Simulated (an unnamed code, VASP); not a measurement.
# W4S8NF3 in two plane-wave programs, part 2 of 2

One calculation is typed for both programs; each brings its own data sets and cutoff. How far apart do they land? The structure shown is the end of the VASP relaxation below.

VASP 6.6.1 and the unnamed code.

So far: The starting structure; VASP: relaxation, RPBE with D3(BJ).

## 3. The unnamed code: single point, RPBE with D3(BJ)

Level of this step: the unnamed code beside VASP: Kohn-Sham DFT, plane waves, RPBE with D3(BJ) (unnamed code).

The unnamed code runs on its default PAW (the set named soft_2) files.

The same cell, functional, mesh and smearing now go to the unnamed code, which takes its cutoff from its data sets.

input.yaml reads:

```yaml
crystal:
  lattice:
    - [6.31600154, 0.0, 0.0]
    - [-3.15800077, 5.46981778, 0.0]
    - [0.0, 0.0, 22.82675531]
  atoms:
    - { symbol: S, position: [0.66666667, 0.33333333, 0.34783743] }
    - { symbol: S, position: [0.66666667, 0.83333333, 0.34783743] }
    - { symbol: S, position: [0.16666667, 0.33333333, 0.34783743] }
    - { symbol: S, position: [0.16666667, 0.83333333, 0.34783743] }
    - { symbol: S, position: [0.66659753, 0.33315152, 0.4831874] }
    - { symbol: S, position: [0.66660052, 0.83333039, 0.48319593] }
    - { symbol: S, position: [0.16648057, 0.33321243, 0.4832056] }
    - { symbol: S, position: [0.16662178, 0.83331282, 0.48292954] }
    - { symbol: W, position: [0.33338031, 0.16682294, 0.41547265] }
    - { symbol: W, position: [0.33335216, 0.66652026, 0.41546638] }
    - { symbol: W, position: [0.8332806, 0.16661049, 0.4154934] }
    - { symbol: W, position: [0.83313572, 0.66652651, 0.4154733] }
    - { symbol: F, position: [0.00942822, 0.54183556, 0.6685359] }
    - { symbol: F, position: [0.91396574, 0.832583, 0.66888585] }
    - { symbol: F, position: [0.26567066, 0.90396223, 0.63192001] }
    - { symbol: "N", position: [0.01326663, 0.72440736, 0.63162748] }
hamiltonian:
  xc: rpbe
  pseudopotentials: { kind: paw }
  dispersion: d3bj
kpoints:
  mp_grid: { grid: [3, 3, 1] }
scf:
  occupations: { method: gaussian, width: 0.05 }
  n_extra_bands: 8
efield:
  axis: 3
  dipole_correction: true
  ramp_width: 0.04
output:
  forces: true
  eigenvalues: true
  write_density: true
  write_potential: true
  elf: true
  volumetric_format: npy
```

Command:

```console
dft run input.yaml --threads 4 --pin off --max-ram 9216MiB --backend cpu --events-out ev --progress --plain --runs-dir out
```

Numbers of over 12 decimals in the logs are rounded to 6 here.

The program printed:

```text
scf.n_extra_bands = 8 over 65 filled bands (N_el = 130.0): the run solves 73 bands
Engine: dft, aarch64-unknown-linux-gnu
Pseudopotentials: kind: paw
Pseudopotential: S, paw, valence charge 6, recommended cutoff 420 eV (normal), S.paw
Pseudopotential: W, paw, valence charge 14, recommended cutoff 420 eV (normal), W.paw
Pseudopotential: F, paw, valence charge 7, recommended cutoff 420 eV (normal), F.paw
Pseudopotential: N, paw, valence charge 5, recommended cutoff 420 eV (normal), N.paw
Functional definition: RPBE
  parameter kappa = 0.804
  parameter beta = 0.066725
  exchange = rpbe_x(kappa = kappa, mu = beta*pi^2/3)
  correlation = pbe_c(beta = beta)
Crystal: 16 atoms, lattice volume = 788.605 Å³
Basis set: ecut = 420 eV, 15425 PW (Γ), exchange–correlation on 90×90×320 points (8 copies of the dense FFT grid, shifted against one another)
Bands: 73, of which v1, the nominal top of the filled ones, is band 65 counted from 1 (64 counted from 0)
Symmetry: 1 space group operations
Space group: P1 (ITA 1), of the structure as read, at distance tolerance 9.2e-5 Å
k-points: 5 of 9 (time reversal used)
Non-local potential: S, projectors of the file, l = 0: 2, l = 1: 2, l = 2: 2
Non-local potential: W, projectors of the file, l = 0: 3, l = 1: 2, l = 2: 2, l = 3: 1
Non-local potential: F, projectors of the file, l = 0: 2, l = 1: 2, l = 2: 1
Non-local potential: N, projectors of the file, l = 0: 2, l = 1: 2, l = 2: 1
PAW form: soft (Blöchl's): semilocal exchange-correlation on the pseudo side does not see the compensation charge
PAW frozen core: S, regenerated for the run's functional, and the local potential with it (the file was generated under x = pbe(κ = 0.804, μ = 0.219515), c = pbe(β = 0.066725))
PAW frozen core: W, regenerated for the run's functional, and the local potential with it (the file was generated under x = pbe(κ = 0.804, μ = 0.219515), c = pbe(β = 0.066725))
PAW frozen core: F, regenerated for the run's functional, and the local potential with it (the file was generated under x = pbe(κ = 0.804, μ = 0.219515), c = pbe(β = 0.066725))
PAW frozen core: N, regenerated for the run's functional, and the local potential with it (the file was generated under x = pbe(κ = 0.804, μ = 0.219515), c = pbe(β = 0.066725))
PAW one-centre angular grid: S, 110 points (default); XC on 64 Gauss nodes
PAW one-centre angular grid: W, 590 points (default); XC on 64 Gauss nodes
PAW one-centre angular grid: F, 110 points (default); XC on 64 Gauss nodes
PAW one-centre angular grid: N, 110 points (default); XC on 64 Gauss nodes
Initial density: superposition of atomic densities (neutral atoms: chi_scale 0, normalization atom), corrected by the library's trained network
Initial wavefunctions: pseudopotential atomic-orbital guess
Functional: x = rpbe, c = pbe(β = 0.066725)
SCF iter   1: F=—  HF=-51678.735050 eV  |F-HF|=—  |Δ(HF+E_count)|=         —  Δρ=4.15e-3  dr2=3.15e-1  ethr=1.77e-3  p=-0.250 e·Å  D=-5.73e-2 V/Å  ΔV_dip=1.31 eV  dr2_dipole=4.58e-2  V_vac-E_F(+/−)=6.28/4.97 eV  ⟨swp⟩=7.8  Hψ=1680  notcnv=0
efield: sawtooth ramp at fractional position 0.9884 (placed from the atoms, in the widest stretch of the axis that holds none; the zero of the levels goes with the place), width 0.0400; the density the first Hamiltonian is built on has a dipole p = -0.250 e·Å; the dipole correction subtracts the counter field D = -5.73e-2 V/Å, which shifts the + side's vacuum level by +1.31 eV against the − side's; the planar-averaged density in the ramp window peaks in size at 4.1e-5 e/Å³
preconditioner: auto → Resta (q_TF=auto, 2.020 Å⁻¹)  ε∞=3.3  [insulator: Δε(μ)=1.739 eV  Ē_g=8.297 eV  σ=0.050 eV  W_gap=1.00  n_scr=110 (ndim 8)  ℏωp=12.7 eV  f_vac=0.641  D(μ)=0.00/eV (n_scr^D=0)  ε∞_Penn≈3.3  vacuum switching on, ρ_ref=5.0e-3 e/Å³]
SCF iter   2: F=—  HF=-51678.700764 eV  |F-HF|=—  |Δ(HF+E_count)|=   3.43e-2  Δρ=2.54e-3  dr2=1.13e-1  ethr=2.42e-4  p=-0.135 e·Å  D=-3.10e-2 V/Å  ΔV_dip=0.71 eV  dr2_dipole=1.01e-3  V_vac-E_F(+/−)=5.58/4.87 eV  ⟨swp⟩=3.0  Hψ=674  notcnv=0  defer=8
SCF iter   3: F=—  HF=-51678.691292 eV  |F-HF|=—  |Δ(HF+E_count)|=   9.47e-3  Δρ=1.25e-3  dr2=2.53e-2  ethr=8.72e-5  p=-0.137 e·Å  D=-3.14e-2 V/Å  ΔV_dip=0.72 eV  dr2_dipole=6.52e-3  V_vac-E_F(+/−)=5.52/4.81 eV  ⟨swp⟩=2.0  Hψ=540  notcnv=0  defer=8
SCF iter   4: F=—  HF=-51678.689767 eV  |F-HF|=—  |Δ(HF+E_count)|=   1.53e-3  Δρ=8.10e-4  dr2=2.08e-2  ethr=1.95e-5  p=-0.072 e·Å  D=-1.65e-2 V/Å  ΔV_dip=0.38 eV  dr2_dipole=3.77e-4  V_vac-E_F(+/−)=5.18/4.81 eV  ⟨swp⟩=2.0  Hψ=556  notcnv=0  defer=8
SCF iter   5: F=—  HF=-51678.686397 eV  |F-HF|=—  |Δ(HF+E_count)|=   3.37e-3  Δρ=2.01e-4  dr2=7.88e-4  ethr=1.60e-5  p=-0.056 e·Å  D=-1.28e-2 V/Å  ΔV_dip=0.29 eV  dr2_dipole=3.29e-5  V_vac-E_F(+/−)=5.02/4.72 eV  ⟨swp⟩=2.0  Hψ=520  notcnv=0  defer=8
SCF iter   6: F=—  HF=-51678.685630 eV  |F-HF|=—  |Δ(HF+E_count)|=   7.67e-4  Δρ=9.07e-5  dr2=1.01e-4  ethr=6.06e-7  p=-0.046 e·Å  D=-1.05e-2 V/Å  ΔV_dip=0.24 eV  dr2_dipole=1.01e-6  V_vac-E_F(+/−)=4.95/4.71 eV  ⟨swp⟩=2.2  Hψ=588  notcnv=0  defer=8
SCF iter   7: F=—  HF=-51678.685561 eV  |F-HF|=—  |Δ(HF+E_count)|=   6.92e-5  Δρ=6.33e-5  dr2=6.19e-5  ethr=7.78e-8  p=-0.042 e·Å  D=-9.74e-3 V/Å  ΔV_dip=0.22 eV  dr2_dipole=1.60e-7  V_vac-E_F(+/−)=4.93/4.71 eV  ⟨swp⟩=2.2  Hψ=598  notcnv=0  defer=8
SCF iter   8: F=—  HF=-51678.685122 eV  |F-HF|=—  |Δ(HF+E_count)|=   4.39e-4  Δρ=1.98e-5  dr2=4.60e-6  ethr=4.77e-8  p=-0.042 e·Å  D=-9.65e-3 V/Å  ΔV_dip=0.22 eV  dr2_dipole=4.12e-8  V_vac-E_F(+/−)=4.93/4.71 eV  ⟨swp⟩=2.0  Hψ=587  notcnv=0  defer=8
SCF iter   9: F=—  HF=-51678.685122 eV  |F-HF|=—  |Δ(HF+E_count)|=   5.15e-7  Δρ=9.76e-6  dr2=8.14e-7  ethr=3.54e-9  p=-0.042 e·Å  D=-9.63e-3 V/Å  ΔV_dip=0.22 eV  dr2_dipole=3.27e-9  V_vac-E_F(+/−)=4.93/4.71 eV  ⟨swp⟩=2.0  Hψ=542  notcnv=0  defer=8
SCF iter  10: F=—  HF=-51678.685123 eV  |F-HF|=—  |Δ(HF+E_count)|=   1.73e-7  Δρ=4.41e-6  dr2=1.47e-7  ethr=6.26e-10  p=-0.042 e·Å  D=-9.64e-3 V/Å  ΔV_dip=0.22 eV  dr2_dipole=5.12e-10  V_vac-E_F(+/−)=4.93/4.71 eV  ⟨swp⟩=2.0  Hψ=602  notcnv=0  defer=8
SCF iter  11: F=-51678.685123 eV  HF=-51678.685123 eV  |F-HF|=1.23e-8  |Δ(HF+E_count)|=   5.22e-8  Δρ=1.27e-6  dr2=1.36e-8  ethr=7.69e-11  p=-0.042 e·Å  D=-9.63e-3 V/Å  ΔV_dip=0.22 eV  dr2_dipole=6.63e-10  V_vac-E_F(+/−)=4.93/4.71 eV  ⟨swp⟩=20.8  Hψ=3303  notcnv=0
SCF 1 converged in 11 iterations: F = -51678.685123 eV  dr2 = 1.36e-8
  greatest PAW one-centre occupation: 0.999 electrons in one spin orbital (limit 2), on the W atom at site 10 (counted from 0), in its partial waves of l = 0
WARN: The output density's exchange-correlation potential varies sharply where the density is thin. Do not read a vacuum level from v_tot or v_xc, or from such a field of the output density. On a cell that repeats whose density bears no net charge and no dipole along the vacuum's axis use v_es (v_loc + v_h of the components); under efield.dipole_correction with no amplitude use v_es + v_field, which holds any externa [...]
SCF converged after 11 iterations
Free energy (F): -51678.685123 eV
Harris-Foulkes:  -51678.685123 eV  (|F-HF|=1.23e-8)
Internal energy: -51678.685123 eV  (E = F + TS)
E sigma→0 (E₀):  -51678.685123 eV
Fermi energy:    0.234454 eV
Dipole field:    D = -0.009614 V/Å  (p = -0.041897 e·Å, saw-weighted, corrected)
Work function:   Φ+ = 4.9286 eV   Φ− = 4.7091 eV
Levels:          The Fermi level and band energies are counted from a zero that moves with the ramp; work functions are not
--- Per-component energies (eV) ---
  E_band       = -2292.612724
  E_kinetic    = 3408.195804
  E_local      = -82886.444940  (includes V_loc(G=0)·N_el)
  E_nonlocal   = 484.684248
  E_hartree    = 39743.689672
  E_xc         = -2151.094282
  E_vxc        = -2040.592160  (∫ρ·V_xc dr)
  E_paw        = -39858.503606  (= ΣΔE_a)
  E_vpaw       = -744.540656  (= ΣTr[D̂ρ^β])
  E_aug_tail   = 0.005953  (compensation charges beyond the density's cutoff)
  E_efield     = 0.000201  (sawtooth field / dipole correction)
  E_vefield    = -1.301713  (∫n·V_field dr)
  E_ewald      = 29605.132532
  E_disp       = -23.901144  (pairwise vdW)
  E_core_change = -0.449561  (= ΣΔE_core)
  E_smearing   = -0.000000  (= −TS)
  E_closure    = -0.000000  (closes the sum)
  Σ components = -51678.685123   (vs F -51678.685123, Δ=0.00e0)
--- Forces (eV/Å), atoms counted from 1 ---
  atom   1  S      0.00228747    -0.00513358    -0.08878994
  atom   2  S     -0.00117898     0.00004476    -0.08743394
  atom   3  S     -0.00654488    -0.00524306    -0.08852081
  atom   4  S     -0.00169228    -0.00125618    -0.08891692
  atom   5  S     -0.00458004     0.00889182     0.08072651
  atom   6  S      0.00449734    -0.00593654     0.07747183
  atom   7  S      0.00723763     0.00553580     0.07440062
  atom   8  S      0.00199121     0.00129860     0.07826348
  atom   9  W      0.00177524    -0.01189962     0.00572344
  atom  10  W     -0.00631977     0.00864231     0.01276232
  atom  11  W      0.00030748     0.00083685     0.01200022
  atom  12  W      0.00516450     0.00540188     0.01142488
  atom  13  F     -0.10825182     0.20367558    -0.18353384
  atom  14  F      0.20073331    -0.11474227    -0.18495451
  atom  15  F     -0.21307325    -0.20447110     0.02774190
  atom  16  N      0.11763085     0.11434190     0.34168618
  max |Σ_I F_I| component: 5.14e-5 eV/Å
--- Band table (eV; the first three rows and the last of 5) ---
  k-point 0: bands = [... 61 lower, -1.6322, -1.6318, -1.6266, -0.6774, 2.2555, 2.2575, 2.2579, 2.2780, ... 4 higher]
  k-point 1: bands = [... 61 lower, -1.9164, -1.3340, -1.3263, -1.0273, 1.8025, 1.9520, 1.9597, 1.9703, ... 4 higher]
  k-point 2: bands = [... 61 lower, -1.9162, -1.3333, -1.3273, -1.0275, 1.8027, 1.9524, 1.9606, 1.9702, ... 4 higher]
  k-point 4: bands = [... 61 lower, -1.9161, -1.3339, -1.3263, -1.0269, 1.8026, 1.9532, 1.9588, 1.9703, ... 4 higher]
```

It took 14 s on 4 threads of Arm Neoverse V1, shared host; peak memory 1.5 GiB.

## 4. Differences

Known differences besides the potentials themselves: the data sets hold 130 valence electrons in the unnamed code (default PAW (the set named soft_2) files) and 98 in VASP; the cutoff is 420 eV in the unnamed code and 400 eV in VASP (PREC = Normal, projectors in real space); the unnamed code makes its cores anew for this functional, VASP keeps those of its PBE data sets; VASP leaves aspherical gradient terms in its spheres out (LASPH is not set), the unnamed code keeps them. Total energies have different zeros and are not compared.

The two programs side by side:

| quantity | unnamed code | VASP | difference |
| --- | --- | --- | --- |
| gap on the k mesh (eV) | 1.825 | 1.835 | -0.011 |

At this near-relaxed geometry the largest component of a force difference is 348 meV/Å. A gap on the mesh is an upper bound, since the band edges may lie between its points; neither run holds spin-orbit coupling, which can move the band edges of a compound of W.

## 5. What the set-up changes

Further runs change the set-up of one program: the unnamed code's method, potentials or start, or VASP's data sets, cutoff or form of LDA. The table gives the unnamed code less VASP for each quantity, since a change that brings one quantity closer may part another.

| run | r.m.s. force difference (meV/Å) | gap on the k mesh (eV) |
| --- | --- | --- |
| as above | 99 | -0.011 |
| cores kept as stored | 99 | -0.011 |

The further unnamed-code run took 13 s on 4 threads of Arm Neoverse V1, shared host.

## 6. Summary of results

```
r.m.s. force difference (single point, RPBE with D3(BJ)) : 99 meV/Å
```

What this shows: The r.m.s. force difference is 99 meV/Å (single point, RPBE with D3(BJ)), beyond the 12 meV/Å picked in this series as the mark of a large difference. For single point, RPBE with D3(BJ), no further run moves any of the tabulated differences by more than a quarter of its size. 2 further runs of this series are not shown here. Such differences can come from data sets, numerical settings and the points named under the comparisons, not from the functional's error against experiment.

[Lines on the potential files, build, host, timing and source positions are cut from VASP's logs without a mark.]

[Logs are printed without paths, hosts, clocks, repeated set-up lines and the standing remarks that a program may print on its own settings, such as how far it seeks lower states.]

[Hosts, paths, dates, database ids (printed as entryN), source tags and the programs' standing remarks are cut or masked in the printed files.]
